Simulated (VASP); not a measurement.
# Ga12O19 (a cell with a defect) in VASP: further runs

Ga12O19 (a cell with a defect) is run at these levels: PBE; tasks: single point.

All numbers are computed with VASP 6.6.1; they aren't measurements. Logs are shortened: lines on timing, memory, paths and dates and some standing lists are left out, and cuts for length are marked.

## Step 1: The cell of the first run

The cell holds a defect, 31 atoms: a = 9.250 Å, b = 5.877 Å, c = 6.416 Å, α = 103.29°, β = 103.90°, γ = 90.00°.

## Step 2: Single point, PBE

The input, INCAR:

```
SYSTEM = Ga12O19
PREC = Accurate ; ENCUT = 910
EDIFF = 1E-6 ; ISMEAR = -1
SIGMA = 0.01 ; LREAL = Auto
LASPH = .TRUE. ; NELM = 120
ALGO = Normal ; ISIF = 2
LWAVE = .FALSE. ; LCHARG = .TRUE.
GGA = PE ; LELF = .TRUE.
LVHAR = .TRUE. ; NBANDS = 156
GGA_COMPAT = .FALSE.
```

The input, KPOINTS:

```
Automatic mesh
0
Gamma
  1 1 1
  0.25 0.25 0.25
```

The input, POSCAR:

```
Ga12O19
1.0
    0.0000000000      9.2496621800      0.0000000000
   -1.3977182400      0.0000000000      5.7085775500
    6.2279771500     -1.5416103600      0.0067278600
Ga O
12 19
Direct
    0.1109913380      0.6727608352      0.6803946110
    0.2244751262      0.3279960817      0.3039497513
    0.2977703250      0.1916597546      0.8049257751
    0.0217299580      0.7704016144      0.1690938106
    0.4467922366      0.6770552611      0.6829120251
    0.5478392715      0.3135338803      0.3050791577
    0.6319498155      0.1978321416      0.8106408343
    0.3597380802      0.7952358501      0.1730831098
    0.7743901765      0.6723774849      0.6835732008
    0.8749890322      0.3271632248      0.3004461901
    0.9663943018      0.1914526294      0.7991869129
    0.6930858421      0.7996138751      0.1813628841
    0.1653857436      0.7298074580      0.0075104957
    0.1614705108      0.2518021194      0.9777364734
    0.2715547051      0.4233201874      0.6408994849
    0.0564691842      0.5491708024      0.3416965085
    0.0468312871      0.1203546723      0.2623448804
    0.2804816461      0.8732412380      0.6774328333
    0.4996535953      0.7388697737      0.0066287590
    0.4931736989      0.2513866712      0.9808010833
    0.6028679472      0.4302377726      0.6446790163
    0.3902100652      0.5635220890      0.3399972497
    0.3846659204      0.1087509848      0.3196513390
    0.6083690496      0.8831046442      0.6658363332
    0.8266458804      0.7329673466      0.0068461763
    0.8269871183      0.2566688520      0.9759349769
    0.9353214075      0.4271660002      0.6402869847
    0.7198620364      0.5655235360      0.3427595365
    0.7162289585      0.1148708022      0.3180978298
    0.9433535516      0.8697824773      0.7032364968
    1.0255319889      1.0087785597      0.4468525054
```

Potentials or basis: VASP PAW PBE potentials, release 64 (Ga_d, O_h).

Command:

```console
$ cat potpaw_PBE.64/Ga_d/POTCAR potpaw_PBE.64/O_h/POTCAR > POTCAR
$ mpirun -np 1 vasp_std > vasp.out
```

OUTCAR:

```text
SYSTEM = Ga12O19
   PREC = Accurate
   ENCUT = 910
   EDIFF = 1E-6
   ISMEAR = -1
   LREAL = Auto
   LASPH = .TRUE.
   NELM = 120
   ISIF = 2
   GGA = PE

 ion  position               nearest neighbor table
   1  0.111  0.673  0.680-  30 1.95  18 1.97  13 1.98  16 2.06  27 2.10  15 2.10
   2  0.224  0.328  0.304-  23 1.96  17 1.97  14 1.98  22 2.00  15 2.04  16 2.05
   3  0.298  0.192  0.805-  18 1.85  14 1.85  20 1.87  15 1.89
   4  0.022  0.770  0.169-  25 1.84  13 1.86  16 1.87  31 1.99  17 2.00
   5  0.447  0.677  0.683-  18 1.92  19 1.96  24 1.96  21 2.06  22 2.08  15 2.13
   6  0.548  0.314  0.305-  29 1.94  23 1.96  20 1.97  21 2.06  22 2.08  28 2.11
   7  0.632  0.198  0.811-  26 1.85  24 1.86  20 1.86  21 1.90
   8  0.360  0.795  0.173-  13 1.84  19 1.85  23 1.85  22 1.90
   9  0.774  0.672  0.684-  30 1.91  25 1.96  24 1.97  21 2.06  28 2.07  27 2.09
  10  0.875  0.327  0.300-  26 1.97  29 1.97  28 2.03  17 2.03  16 2.05  27 2.06
  11  0.966  0.191  0.799-  30 1.84  14 1.87  27 1.88  26 1.90
  12  0.693  0.800  0.181-  25 1.84  29 1.85  19 1.85  28 1.89
  13  0.165  0.730  0.008-   8 1.84   4 1.86   1 1.98
  14  0.161  0.252  0.978-   3 1.85  11 1.87   2 1.98
  15  0.272  0.423  0.641-   3 1.89   2 2.04   1 2.10   5 2.13
  16  0.056  0.549  0.342-   4 1.87   2 2.05  10 2.05   1 2.06
  17  0.047  0.120  0.262-   2 1.97   4 2.00  10 2.03
  18  0.280  0.873  0.677-   3 1.85   5 1.92   1 1.97
  19  0.500  0.739  0.007-   8 1.85  12 1.85   5 1.96
  20  0.493  0.251  0.981-   7 1.86   3 1.87   6 1.97
  21  0.603  0.430  0.645-   7 1.90   9 2.06   5 2.06   6 2.06
  22  0.390  0.564  0.340-   8 1.90   2 2.00   5 2.08   6 2.08
  23  0.385  0.109  0.320-   8 1.85   2 1.96   6 1.96
  24  0.608  0.883  0.666-   7 1.86   5 1.96   9 1.97
  25  0.827  0.733  0.007-   4 1.84  12 1.84   9 1.96
  26  0.827  0.257  0.976-   7 1.85  11 1.90  10 1.97
  27  0.935  0.427  0.640-  11 1.88  10 2.06   9 2.09   1 2.10
  28  0.720  0.566  0.343-  12 1.89  10 2.03   9 2.07   6 2.11
  29  0.716  0.115  0.318-  12 1.85   6 1.94  10 1.97
  30  0.943  0.870  0.703-  11 1.84   9 1.91   1 1.95
  31  0.026  0.009  0.447-   4 1.99

  LATTYP: Found a triclinic cell.
 ALAT       =     5.8771994966
 B/A-ratio  =     1.6412011407
 C/A-ratio  =     2.7541529852
 COS(alpha) =     0.0064926560
 COS(beta)  =     0.5439765005
 COS(gamma) =     0.7621873503

  Lattice vectors:

 A1 = (   1.3977182400,   0.0000000000,  -5.7085775500)
 A2 = (   7.6256953900,  -1.5416103600,  -5.7018496900)
 A3 = (  -9.6605178200,  -6.1664414600, -11.4306108200)

Analysis of symmetry for initial positions (statically):
=====================================================================
 Subroutine PRICEL returns:
 Original cell was already a primitive cell.

 Routine SETGRP: Setting up the symmetry group for a
 triclinic supercell.
[... 162 lines left out ...]
   TEBEG  =    0.0;   TEEND  =   0.0 temperature during run
   PSTRESS=    0.0 pullay stress
   NELECT =     270.0000    total number of electrons
   NUPDOWN=      -1.0000    fix difference up-down
   EMIN   =  10.00;   EMAX   =-10.00  energy-range for DOS
   EFERMI =   0.00;   METHOD = LEGACY
   ISMEAR =    -1;   SIGMA  =   0.01  broadening in eV -4-tet -1-fermi 0-gaus
   EFERMI_NEDOS =   21; number of points for ismear=-14 and -15
   IALGO  =     38    algorithm
   IMIX   =      4    mixing-type and parameters
     AMIX     =   0.40;   BMIX     =  1.00
     AMIX_MAG =   1.60;   BMIX_MAG =  1.00
  volume/ion in A,a.u.               =      10.61        71.61
  Fermi-wavevector in a.u.,A,eV,Ry     =   1.532819  2.896608 31.967351  2.349534
  Thomas-Fermi vector in A             =   2.639972
   LORBIT       =      0    0 simple, 1 ext, 2 COOP (PROOUT), +10 PAW based schemes
   GGA     = PE    functional components
   LHFCALC =     F    Hartree Fock is set to
   AEXX    =    0.0000 exact exchange contribution
   IVDW    =     0    specifies the selected vdW correction
   LEPSILON=     F    determine dielectric tensor
   LRPA    =     F    only Hartree local field effects (RPA)
 non-spin polarized calculation
  energy-cutoff  :      910.00
  volume of cell :      328.94
 maximum number of plane-waves:     20503
 NGX is ok and might be reduce to    90
   NGX = 45   NGY = 29   NGZ = 31

 number of electron     269.9999997 magnetization

 Free energy of the ion-electron system (eV)
  ---------------------------------------------------
  ext. energy  EPLUGINS =         0.00000000
  ---------------------------------------------------
  free energy    TOTEN  =      -181.92555235 eV

  energy without entropy =     -181.92555235  energy(sigma->0) =     -181.92555235

 E-fermi :   4.8840     XC(G=0): -11.5167

 val. band max:        4.6030957565   @ k =   0.2500   0.2500   0.2500
 cond. band min:       8.3113638150   @ k =   0.2500   0.2500   0.2500
 fundamental gap:      3.7082680586
 Fermi energy:         4.8840493086

 k-point     1 :       0.2500    0.2500    0.2500
  band No.  band energies     occupation
      1     -16.5037      2.00000
      2     -14.3210      2.00000
      3     -14.0856      2.00000
      4     -13.9013      2.00000
      5     -13.5961      2.00000
      6     -13.5555      2.00000
[... 139 lines left out ...]
    146      10.9637      0.00000
    147      11.2945      0.00000
 [bands above 147 left out]

------------------------ aborting loop because EDIFF is reached ----------------------------------------

  FORCE on cell =-STRESS in cart. coord.  units (eV):
  Direction    XX          YY          ZZ          XY          YZ          ZX
  --------------------------------------------------------------------------------------
  -------------------------------------------------------------------------------------
  Total        6.2046054      7.0666551     14.2436116      1.3994168      0.1666510     -5.2842263
  in kB       30.2210191     34.4198393     69.3769278      6.8161953      0.8117137    -25.7380921
  external PRESSURE =      44.6725954 kB  Pullay stress =       0.0000000 kB

 VOLUME and BASIS-vectors are now :
 -----------------------------------------------------------------------------
  energy-cutoff  :      910.00
  volume of cell :      328.94
      direct lattice vectors                 reciprocal lattice vectors
     0.000000000  9.249662180  0.000000000     0.026753887  0.108112056  0.006550563
    -1.397718240  0.000000000  5.708577550    -0.000189185  0.000000000  0.175128666
     6.227977150 -1.541610360  0.006727860     0.160523321  0.000000000  0.039303377

 POSITION                                       TOTAL-FORCE (eV/Angst)
 -----------------------------------------------------------------------------------
      3.29715     -0.02227      3.84509         0.003708      0.002275      0.009281
      1.43455      1.60775      1.87444        -0.014374     -0.002106     -0.003823
      4.74517      1.51339      1.09952        -0.000252     -0.000507     -0.014760
     -0.02369     -0.05968      4.39903        -0.029688      0.000993     -0.029791
      3.30683      3.07989      3.86962         0.005906      0.000912      0.006469
      1.46179      4.59702      1.79189        -0.015701      0.005308     -0.005472
[... 23 lines left out ...]
      3.16403      7.64158      4.96995        -0.011088      0.007025      0.021252
      2.77072     -0.45271      0.05312         0.068588     -0.021107      0.014291
 -----------------------------------------------------------------------------------
    total drift:                               -0.020085      0.004437     -0.009429

  FREE ENERGIE OF THE ION-ELECTRON SYSTEM (eV)
  ---------------------------------------------------
  free  energy   TOTEN  =      -181.9255523478 eV

  energy  without entropy=     -181.9255523478  energy(sigma->0) =     -181.92555235
```

OSZICAR:

```text
N       E                     dE             d eps       ncg     rms          rms(c)
DAV:   1     0.737826010095E+04    0.73783E+04   -0.13853E+05   372   0.444E+03
DAV:   2     0.226046006953E+04   -0.51178E+04   -0.46943E+04   312   0.146E+03
DAV:   3     0.333056524325E+03   -0.19274E+04   -0.18501E+04   384   0.484E+02
DAV:   4    -0.145855020196E+03   -0.47891E+03   -0.46267E+03   400   0.210E+02
DAV:   5    -0.206011731761E+03   -0.60157E+02   -0.59026E+02   504   0.723E+01    0.306E+01
DAV:   6    -0.180775880750E+03    0.25236E+02   -0.11506E+02   552   0.625E+01    0.924E+00
DAV:   7    -0.181970583785E+03   -0.11947E+01   -0.19090E+01   368   0.141E+01    0.636E+00
DAV:   8    -0.181982464415E+03   -0.11881E-01   -0.28603E+00   496   0.130E+01    0.208E+00
DAV:   9    -0.181929100669E+03    0.53364E-01   -0.54440E-01   392   0.609E+00    0.131E+00
DAV:  10    -0.181919640672E+03    0.94600E-02   -0.26828E-01   496   0.277E+00    0.365E-01
DAV:  11    -0.181923886815E+03   -0.42461E-02   -0.55848E-02   392   0.285E+00    0.273E-01
DAV:  12    -0.181925283659E+03   -0.13968E-02   -0.18200E-02   440   0.721E-01    0.171E-01
DAV:  13    -0.181925393695E+03   -0.11004E-03   -0.56800E-03   440   0.690E-01    0.511E-02
DAV:  14    -0.181925537229E+03   -0.14353E-03   -0.10215E-03   448   0.331E-01    0.424E-02
DAV:  15    -0.181925549786E+03   -0.12557E-04   -0.43185E-04   456   0.110E-01    0.195E-02
DAV:  16    -0.181925551440E+03   -0.16538E-05   -0.88815E-05   488   0.105E-01    0.103E-02
DAV:  17    -0.181925551793E+03   -0.35322E-06   -0.24526E-05   480   0.405E-02    0.483E-03
DAV:  18    -0.181925552348E+03   -0.55460E-06   -0.90297E-06   400   0.279E-02
   1 F= -.18192555E+03 E0= -.18192555E+03  d E =-.365791E-12
```

Run time: 3.7 min. Hardware: 1 thread of Intel Xeon 6975P-C (Granite Rapids), shared host; peak memory 0.73 GiB.

What came out:

```
Free energy            : -181.9256 eV
Pressure               : 4.5 GPa
Largest force          : 0.073 eV/Å
Band gap on the k mesh : 3.71 eV
```

Forces in eV/Å, atoms in the order of the input:
```
Ga   0.004  0.002  0.009
Ga  -0.014 -0.002 -0.004
Ga   0.000 -0.001 -0.015
Ga  -0.030  0.001 -0.030
Ga   0.006  0.001  0.006
Ga  -0.016  0.005 -0.005
Ga   0.006 -0.003 -0.011
Ga  -0.003 -0.001  0.011
Ga   0.003  0.004  0.007
Ga  -0.007  0.001 -0.005
Ga  -0.009 -0.003 -0.017
Ga  -0.003 -0.001  0.012
O    0.005 -0.001 -0.008
O    0.001  0.000  0.008
O    0.011 -0.004 -0.008
O   -0.007  0.002  0.006
O   -0.024  0.018  0.012
O   -0.021 -0.001  0.014
O    0.006 -0.002 -0.008
O   -0.003 -0.001  0.008
O    0.005 -0.003 -0.013
O   -0.003  0.009  0.015
O    0.031 -0.002 -0.019
O   -0.029  0.001  0.016
O    0.003  0.002 -0.005
O    0.000 -0.004  0.008
O    0.010  0.003 -0.011
O   -0.005 -0.009  0.014
O    0.026  0.003 -0.022
O   -0.011  0.007  0.021
O    0.069 -0.021  0.014
```

Stress tensor (GPa, compression positive):
```
 3.02  0.68 -2.57
 0.68  3.44  0.08
-2.57  0.08  6.94
```

Levels at points of the mesh, in eV from the valence-band top:
| k point | band 132 | band 133 | band 134 | band 135 | band 136 | band 137 | band 138 | band 139 |
| --- | --- | --- | --- | --- | --- | --- | --- | --- |
| (0.25, 0.25, 0.25) | -0.76 | -0.64 | -0.42 | 0.00 | 3.71 | 3.96 | 4.51 | 4.99 |

Caveat: the k points lie up to 1.10 Å⁻¹ apart; the cutoff is under 1.25 times the usual one of these potentials, so pressure, stress and relaxed cells hold a basis-set (Pulay) error.

## Step 3: Single point, PBE

The input, INCAR:

```
SYSTEM = Ga12O19
PREC     = Accurate       ! precision mode
ENCUT    = 520            ! plane-wave cutoff, eV
EDIFF    = 1E-6           ! SCF threshold, eV
ISMEAR   = -1             ! smearing method
SIGMA    = 0.01           ! smearing width, eV
LREAL    = Auto         
LASPH    = .True.         ! aspherical terms in the spheres
NELM     = 80             ! most SCF steps
ALGO     = Normal         ! electronic algorithm
ISIF     = 2              ! what is computed and relaxed
LWAVE    = .False.        ! write WAVECAR
LCHARG   = .True.         ! write CHGCAR
GGA      = PE             ! functional
LELF     = .True.         ! ELF
LVHAR    = .True.       
NBANDS   = 156            ! bands
NELECT   = 272.0
```

KPOINTS is that of step 2.

The input, POSCAR:

```
Ga12O19
1.0
    0.0000000000      9.2496621800      0.0000000000
   -1.3977182400      0.0000000000      5.7085775500
    6.2279771500     -1.5416103600      0.0067278600
Ga O
12 19
Direct
    0.1137302040      0.6807250124      0.6763650926
    0.2247308809      0.3454790497      0.3023333642
    0.3033641110      0.2133134443      0.8014373713
    0.0200651503      0.7906100315      0.1731405358
    0.4499721461      0.6954874098      0.6940844516
    0.5443536561      0.3404560196      0.3138711298
    0.6386201672      0.2194637417      0.8337206468
    0.3625761929      0.8153790951      0.1759082370
    0.7738420902      0.6848036695      0.6772680527
    0.8925137329      0.2226447511      0.3310354175
    0.9721712941      0.1988934947      0.8359600595
    0.7080416474      0.7984404344      0.1929458284
    0.1718257835      0.7296808524      0.0055510518
    0.1707466102      0.2697599621      0.9750427229
    0.2800146844      0.4492509557      0.6499706874
    0.0770450039      0.5714731850      0.3514780127
    0.0822390276      0.1178675715      0.2801677899
    0.2803236627      0.8976399785      0.6750191969
    0.5044397081      0.7533541326      0.0128742897
    0.4915400809      0.2752648685      0.9853313380
    0.5974813723      0.4382525778      0.6569576126
    0.3922251062      0.5871174341      0.3488449178
    0.3856336309      0.1274121978      0.3232338420
    0.6102439592      0.9058891791      0.6819562086
    0.8226424151      0.6843954251     -0.0209755711
    0.8327706629      0.2385703468      1.0059367637
    0.9425933324      0.4026167663      0.6380162531
    0.7028038846      0.5783379015      0.3624518523
    0.6864043461      0.1251989694      0.2999420658
    0.9573375749      0.8760189392      0.7483975367
    0.8995139843      0.9102035579      0.3706043037
```

Potentials or basis: VASP PAW PBE potentials, release 64 (Ga_d, O).

Command:

```console
$ cat potpaw_PBE.64/Ga_d/POTCAR potpaw_PBE.64/O/POTCAR > POTCAR
$ mpirun -np 1 vasp_std > vasp.out
```

Wall time 78 s (1 thread of Intel Xeon 6975P-C (Granite Rapids), shared host); peak memory 0.38 GiB.

It converged, with:

- Free energy: -171.1680 eV
- Largest force: 0.069 eV/Å

Forces on the atoms (eV/Å):
```
Ga  -0.008 -0.024 -0.004
Ga  -0.008 -0.006 -0.004
Ga  -0.002 -0.002  0.005
Ga  -0.003  0.029 -0.011
Ga  -0.007  0.004  0.002
Ga  -0.015  0.012 -0.002
Ga  -0.003  0.011  0.011
Ga   0.008 -0.002  0.007
Ga  -0.014  0.029 -0.018
Ga  -0.014 -0.004  0.067
Ga  -0.005 -0.001 -0.011
Ga   0.001 -0.024 -0.020
O   -0.004 -0.001 -0.014
O   -0.002  0.019  0.009
O    0.003  0.001 -0.004
O   -0.010 -0.019 -0.011
O   -0.002  0.024 -0.002
O   -0.020 -0.003  0.005
O   -0.001 -0.002 -0.002
O    0.016 -0.013  0.008
O    0.010 -0.002 -0.004
O   -0.010  0.000  0.011
O    0.026  0.004 -0.022
O   -0.021 -0.001  0.003
O   -0.010 -0.010 -0.026
O    0.021 -0.008  0.009
O    0.009 -0.009  0.035
O   -0.012  0.009 -0.013
O    0.001 -0.018 -0.004
O    0.018  0.006  0.021
O    0.060  0.002 -0.019
```

Levels at points of the mesh, in eV from the Fermi level:
| k point | band 132 | band 133 | band 134 | band 135 | band 136 | band 137 | band 138 | band 139 | band 140 | band 141 |
| --- | --- | --- | --- | --- | --- | --- | --- | --- | --- | --- |
| (0.25, 0.25, 0.25) | -1.32 | -1.18 | -0.82 | -0.59 | -0.30 | 3.01 | 3.69 | 4.35 | 4.58 | 4.88 |

Caveat: the k points lie up to 1.10 Å⁻¹ apart; the cell carries a net charge on a neutralising background, which shifts energy and pressure; the cell is charged against a uniform background, so pressure and absolute levels hang on convention.

(Continued in part 2 of 2.)
